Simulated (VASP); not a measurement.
# BaTiO3 (Pm-3m) in VASP: single point with PBEsol

Aim: the single point of BaTiO3 with PBEsol.

Everything below comes from runs of VASP 6.6.1. Logs are shortened: lines on timing, memory, paths and dates and some standing lists are left out, and cuts for length are marked.

### 1 The cell of the first run

It takes space group Pm-3m (No. 221, cubic). The conventional cell has a = 3.950 Å, b = 3.950 Å, c = 3.950 Å, α = 90.00°, β = 90.00°, γ = 90.00°. Ba (site symmetry m-3m) has 12 O at 2.79 Å as nearest neighbours. Around Ti (site symmetry m-3m) lie 6 O at 1.98 Å. Around O (site symmetry 4/mmm) lie 2 Ti at 1.98 Å.

### 2 Single point, PBEsol (strain hydro of -0.005)

INCAR reads:

```
PREC = Accurate
ENCUT = 520
EDIFF = 1E-6
ISMEAR = 0
SIGMA = 0.01
LREAL = False
LASPH = True
NELM = 80
ALGO = Normal
ISIF = 2
LWAVE = False
LCHARG = False
GGA = PS
NBANDS = 28
```

KPOINTS reads:

```
regular mesh
0
Gamma
  6 6 6
```

POSCAR reads:

```
BaTiO3
1.0
    3.9500807860      0.0000000000      0.0000000000
    0.0000000000      3.9500807860      0.0000000000
    0.0000000000      0.0000000000      3.9500807860
Ba Ti O
1 1 3
Direct
    0.5000000000      0.5000000000      0.5000000000
    0.0000000000      0.0000000000      0.0000000000
    0.5000000000      0.0000000000      0.0000000000
    0.0000000000      0.5000000000      0.0000000000
    0.0000000000      0.0000000000      0.5000000000
```

Potentials or basis: VASP PAW PBE potentials, release 64 (Ba_sv, Ti_sv, O).

Run with:

```
$ cat potpaw_PBE.64/Ba_sv/POTCAR potpaw_PBE.64/Ti_sv/POTCAR potpaw_PBE.64/O/POTCAR > POTCAR
$ mpirun -np 1 vasp_std > vasp.out
```

OUTCAR:

```text
PREC = Accurate
   ENCUT = 520
   EDIFF = 1E-6
   ISMEAR = 0
   LREAL = False
   LASPH = True
   NELM = 80
   ISIF = 2
   GGA = PS

 ion  position               nearest neighbor table
   1  0.500  0.500  0.500-   3 2.79   4 2.79   5 2.79   3 2.79   4 2.79   3 2.79   5 2.79   3 2.79
                             4 2.79   5 2.79   4 2.79   5 2.79   2 3.42   2 3.42   2 3.42   2 3.42
   2  0.000  0.000  0.000-   3 1.98   4 1.98   5 1.98   5 1.98   4 1.98   3 1.98   1 3.42   1 3.42
                             1 3.42   1 3.42   1 3.42   1 3.42   1 3.42   1 3.42
   3  0.500  0.000  0.000-   2 1.98   2 1.98   1 2.79   1 2.79   1 2.79   1 2.79
   4  0.000  0.500  0.000-   2 1.98   2 1.98   1 2.79   1 2.79   1 2.79   1 2.79
   5  0.000  0.000  0.500-   2 1.98   2 1.98   1 2.79   1 2.79   1 2.79   1 2.79

  LATTYP: Found a simple cubic cell.
 ALAT       =     3.9500807860

  Lattice vectors:

 A1 = (   3.9500807860,   0.0000000000,   0.0000000000)
 A2 = (   0.0000000000,   3.9500807860,   0.0000000000)
 A3 = (   0.0000000000,   0.0000000000,   3.9500807860)

Analysis of symmetry for initial positions (statically):
=====================================================================
 Subroutine PRICEL returns:
 Original cell was already a primitive cell.

 Routine SETGRP: Setting up the symmetry group for a
 simple cubic supercell.

 Subroutine GETGRP returns: Found 48 space group operations
 (whereof 48 operations were pure point group operations)
 out of a pool of 48 trial point group operations.

The static configuration has the point symmetry O_h .

Analysis of symmetry for dynamics (positions and initial velocities):
=====================================================================
 Subroutine PRICEL returns:
 Original cell was already a primitive cell.

 Routine SETGRP: Setting up the symmetry group for a
 simple cubic supercell.

 Subroutine GETGRP returns: Found 48 space group operations
 (whereof 48 operations were pure point group operations)
 out of a pool of 48 trial point group operations.

The dynamic configuration has the point symmetry O_h .

 Subroutine INISYM returns: Found 48 space group operations
 (whereof 48 operations are pure point group operations),
 and found     1 'primitive' translations

----------------------------------------------------------------------------------------

                                     Primitive cell

  volume of cell :      61.6337

  direct lattice vectors                    reciprocal lattice vectors
     3.950080786  0.000000000  0.000000000     0.253159379  0.000000000  0.000000000
     0.000000000  3.950080786  0.000000000     0.000000000  0.253159379  0.000000000
     0.000000000  0.000000000  3.950080786     0.000000000  0.000000000  0.253159379

  length of vectors
     3.950080786  3.950080786  3.950080786     0.253159379  0.253159379  0.253159379

  position of ions in fractional coordinates (direct lattice)
     0.500000000  0.500000000  0.500000000
     0.000000000  0.000000000  0.000000000
     0.500000000  0.000000000  0.000000000
     0.000000000  0.500000000  0.000000000
     0.000000000  0.000000000  0.500000000

  ion indices of the primitive-cell ions
   primitive index   ion index
                 1           1
                 2           2
                 3           3
                 4           4
                 5           5

----------------------------------------------------------------------------------------

 KPOINTS: regular mesh

Automatic generation of k-mesh.
 Grid dimensions read from file:
 generate k-points for:    6    6    6

 Generating k-lattice:

  Cartesian coordinates                     Fractional coordinates (reciprocal lattice)
     0.042193230  0.000000000  0.000000000     0.166666667  0.000000000  0.000000000
     0.000000000  0.042193230  0.000000000     0.000000000  0.166666667  0.000000000
     0.000000000  0.000000000  0.042193230     0.000000000  0.000000000  0.166666667

  Length of vectors
     0.042193230  0.042193230  0.042193230

  Shift w.r.t. Gamma in fractional coordinates (k-lattice)
     0.000000000  0.000000000  0.000000000

 Subroutine IBZKPT returns following result:
 ===========================================

 Found     20 irreducible k-points:

 Following reciprocal coordinates:
            Coordinates               Weight
  0.000000  0.000000  0.000000      1.000000
  0.166667  0.000000  0.000000      6.000000
  0.333333  0.000000  0.000000      6.000000
  0.500000  0.000000  0.000000      3.000000
  0.166667  0.166667  0.000000     12.000000
  0.333333  0.166667  0.000000     24.000000
[... 12 lines left out ...]
  0.500000  0.500000  0.333333      6.000000
  0.500000  0.500000  0.500000      1.000000
   k-points           NKPTS =     20   k-points in BZ     NKDIM =     20   number of bands    NBANDS=     28
   number of dos      NEDOS =    301   number of ions     NIONS =      5
   total plane-waves  NPLWV =  27000
   dimension x,y,z NGX =    30 NGY =   30 NGZ =   30
   dimension x,y,z NGXF=    60 NGYF=   60 NGZF=   60
   ions per type =               1   1   3
   NGX,Y,Z   is equivalent  to a cutoff of  12.63, 12.63, 12.63 a.u.
   NGXF,Y,Z  is equivalent  to a cutoff of  25.25, 25.25, 25.25 a.u.
 SYSTEM =  unknown system
   PREC   = accura    normal or accurate (medium, high low for compatibility)
   ISTART =      0    job   : 0-new  1-cont  2-samecut
   ICHARG =      2    charge: 1-file 2-atom 10-const
   ISPIN  =      1    spin polarized calculation?
   LNONCOLLINEAR =      F non collinear calculations
   LSORBIT =      F    spin-orbit coupling
   LASPH  =      T    aspherical Exc in radial PAW
   ENCUT  =  520.0 eV  38.22 Ry    6.18 a.u.   7.34  7.34  7.34*2*pi/ulx,y,z
   NELM   =     80;   NELMIN=  2; NELMDL= -5     # of ELM steps
   EDIFF  = 0.1E-05   stopping-criterion for ELM
   LREAL  =      F    real-space projection
   EDIFFG = 0.1E-04   stopping-criterion for IOM
   NSW    =      0    number of steps for IOM
   IBRION =     -1    ionic relax: 0-MD 1-quasi-New 2-CG
   NFREE  =      0    steps in history (QN), initial steepest desc. (CG)
   ISIF   =      2    stress and relaxation
   ISYM   =      2    0-nonsym 1-usesym 2-fastsym
   POTIM  = 0.5000    time-step for ionic-motion
   TEBEG  =    0.0;   TEEND  =   0.0 temperature during run
   PSTRESS=    0.0 pullay stress
   NELECT =      40.0000    total number of electrons
   NUPDOWN=      -1.0000    fix difference up-down
   EMIN   =  10.00;   EMAX   =-10.00  energy-range for DOS
   EFERMI =   0.00;   METHOD = LEGACY
   ISMEAR =     0;   SIGMA  =   0.01  broadening in eV -4-tet -1-fermi 0-gaus
   EFERMI_NEDOS =   21; number of points for ismear=-14 and -15
   IALGO  =     38    algorithm
   IMIX   =      4    mixing-type and parameters
     AMIX     =   0.40;   BMIX     =  1.00
     AMIX_MAG =   1.60;   BMIX_MAG =  1.00
  volume/ion in A,a.u.               =      12.33        83.18
  Fermi-wavevector in a.u.,A,eV,Ry     =   1.417388  2.678476 27.333964  2.008990
  Thomas-Fermi vector in A             =   2.538624
   LORBIT       =      0    0 simple, 1 ext, 2 COOP (PROOUT), +10 PAW based schemes
   GGA     = PS    functional components
   LHFCALC =     F    Hartree Fock is set to
   AEXX    =    0.0000 exact exchange contribution
   IVDW    =     0    specifies the selected vdW correction
   LEPSILON=     F    determine dielectric tensor
   LRPA    =     F    only Hartree local field effects (RPA)
 non-spin polarized calculation
 Gauss-broadening in eV      SIGMA  =   0.01
  energy-cutoff  :      520.00
  volume of cell :       61.63
 maximum number of plane-waves:      1675
 NGX is ok and might be reduce to    30
   NGX = 15   NGY = 15   NGZ = 15

 number of electron      39.9999984 magnetization

 Free energy of the ion-electron system (eV)
  ---------------------------------------------------
  ext. energy  EPLUGINS =         0.00000000
  ---------------------------------------------------
  free energy    TOTEN  =       -41.95518699 eV

  energy without entropy =      -41.95518699  energy(sigma->0) =      -41.95518699

 E-fermi :   4.1574     XC(G=0): -11.7275

 val. band max:        4.0026496772   @ k =   0.5000   0.5000   0.5000
 cond. band min:       5.7743692983   @ k =   0.0000   0.0000   0.0000
 fundamental gap:      1.7717196210
 Fermi energy:         4.1573667592

 k-point     1 :       0.0000    0.0000    0.0000
  band No.  band energies     occupation
      1     -52.2000      2.00000
      2     -28.5480      2.00000
      3     -28.5480      2.00000
      4     -28.5480      2.00000
      5     -20.6747      2.00000
      6     -12.9001      2.00000
[... 20 lines left out ...]
     27       8.9593      0.00000
     28      11.6327      0.00000

 k-point     2 :       0.1667    0.0000    0.0000
  band No.  band energies     occupation
      1     -52.1997      2.00000
      2     -28.5645      2.00000
      3     -28.5473      2.00000
      4     -28.5473      2.00000
      5     -20.6374      2.00000
      6     -12.9376      2.00000
[... 20 lines left out ...]
     27       9.5331      0.00000
     28      12.3107      0.00000

 k-point     3 :       0.3333    0.0000    0.0000
  band No.  band energies     occupation
      1     -52.1991      2.00000
      2     -28.5974      2.00000
      3     -28.5460      2.00000
      4     -28.5460      2.00000
      5     -20.5609      2.00000
      6     -13.1118      2.00000
[... 20 lines left out ...]
     27      10.8765      0.00000
     28      12.4061      0.00000

 k-point     4 :       0.5000    0.0000    0.0000
  band No.  band energies     occupation
      1     -52.1987      2.00000
      2     -28.6137      2.00000
      3     -28.5453      2.00000
      4     -28.5453      2.00000
      5     -20.5216      2.00000
      6     -13.2201      2.00000
[... 20 lines left out ...]
     27      11.7248      0.00000
     28      12.2986      0.00000

 k-point     5 :       0.1667    0.1667    0.0000
  band No.  band energies     occupation
      1     -52.1994      2.00000
      2     -28.5642      2.00000
      3     -28.5633      2.00000
      4     -28.5466      2.00000
      5     -20.6036      2.00000
      6     -12.9204      2.00000
[... 20 lines left out ...]
     27      10.0831      0.00000
     28      12.5020      0.00000

 k-point     6 :       0.3333    0.1667    0.0000
  band No.  band energies     occupation
      1     -52.1987      2.00000
      2     -28.5964      2.00000
      3     -28.5622      2.00000
      4     -28.5454      2.00000
      5     -20.5341      2.00000
      6     -13.0018      2.00000
[... 339 lines left out ...]
      5     -20.4115      2.00000
      6     -12.4123      2.00000
[... 20 lines left out ...]
     27      12.0020      0.00000
     28      12.0020      0.00000

 k-point    18 :       0.5000    0.3333    0.3333
  band No.  band energies     occupation
      1     -52.1968      2.00000
      2     -28.6075      2.00000
      3     -28.5911      2.00000
      4     -28.5907      2.00000
      5     -20.3883      2.00000
      6     -12.2980      2.00000
[... 20 lines left out ...]
     27      11.8486      0.00000
     28      12.0368      0.00000

 k-point    19 :       0.5000    0.5000    0.3333
  band No.  band energies     occupation
      1     -52.1964      2.00000
      2     -28.6065      2.00000
      3     -28.6065      2.00000
      4     -28.5901      2.00000
      5     -20.3667      2.00000
      6     -12.0973      2.00000
[... 20 lines left out ...]
     27      11.7056      0.00000
     28      12.1622      0.00000

 k-point    20 :       0.5000    0.5000    0.5000
  band No.  band energies     occupation
      1     -52.1961      2.00000
      2     -28.6057      2.00000
      3     -28.6057      2.00000
      4     -28.6057      2.00000
      5     -20.3460      2.00000
      6     -11.9260      2.00000
[... 20 lines left out ...]
     27      12.1623      0.00000
     28      12.1623      0.00000

------------------------ aborting loop because EDIFF is reached ----------------------------------------

  FORCE on cell =-STRESS in cart. coord.  units (eV):
  Direction    XX          YY          ZZ          XY          YZ          ZX
  --------------------------------------------------------------------------------------
  -------------------------------------------------------------------------------------
  Total        1.8874582      1.8874582      1.8874582     -0.0000000     -0.0000000      0.0000000
  in kB       49.0647945     49.0647945     49.0647945     -0.0000000     -0.0000000      0.0000000
  external PRESSURE =      49.0647945 kB  Pullay stress =       0.0000000 kB

 VOLUME and BASIS-vectors are now :
 -----------------------------------------------------------------------------
  energy-cutoff  :      520.00
  volume of cell :       61.63
      direct lattice vectors                 reciprocal lattice vectors
     3.950080786  0.000000000  0.000000000     0.253159379  0.000000000  0.000000000
     0.000000000  3.950080786  0.000000000     0.000000000  0.253159379  0.000000000
     0.000000000  0.000000000  3.950080786     0.000000000  0.000000000  0.253159379

 POSITION                                       TOTAL-FORCE (eV/Angst)
 -----------------------------------------------------------------------------------
      1.97504      1.97504      1.97504         0.000000      0.000000      0.000000
      0.00000      0.00000      0.00000         0.000000      0.000000      0.000000
      1.97504      0.00000      0.00000         0.000000      0.000000      0.000000
      0.00000      1.97504      0.00000         0.000000      0.000000      0.000000
      0.00000      0.00000      1.97504         0.000000      0.000000      0.000000
 -----------------------------------------------------------------------------------
    total drift:                                0.000000     -0.000000      0.000000

  FREE ENERGIE OF THE ION-ELECTRON SYSTEM (eV)
  ---------------------------------------------------
  free  energy   TOTEN  =       -41.9551869878 eV

  energy  without entropy=      -41.9551869878  energy(sigma->0) =      -41.95518699
```

It took 20 s on 1 thread of Intel Xeon 6975P-C (Granite Rapids), shared host; peak memory 0.19 GiB.

What came out:

```yaml
Free_energy: -41.9552 eV
Pressure: 4.9 GPa
Band_gap_on_the_k_mesh: 1.77 eV, indirect (least direct gap 1.88 eV)
```

Levels at points of the mesh, in eV from the valence-band top:
| k point | band 18 | band 19 | band 20 | band 21 | band 22 | band 23 |
| --- | --- | --- | --- | --- | --- | --- |
| (0.00, 0.00, 0.00) | -0.10 | -0.10 | -0.10 | 1.77 | 1.77 | 1.77 |
| (0.50, 0.00, 0.00) | -1.90 | -0.72 | -0.72 | 1.96 | 3.69 | 3.69 |
| (0.50, 0.50, 0.00) | -0.85 | -0.85 | -0.10 | 3.70 | 3.70 | 4.12 |
| (0.50, 0.50, 0.50) | 0.00 | 0.00 | 0.00 | 4.42 | 4.42 | 4.42 |

Caveat: the PAW data sets were made with another functional, which shifts forces and pressure a little; spin-orbit coupling is left out, which moves the levels of the heavy elements.
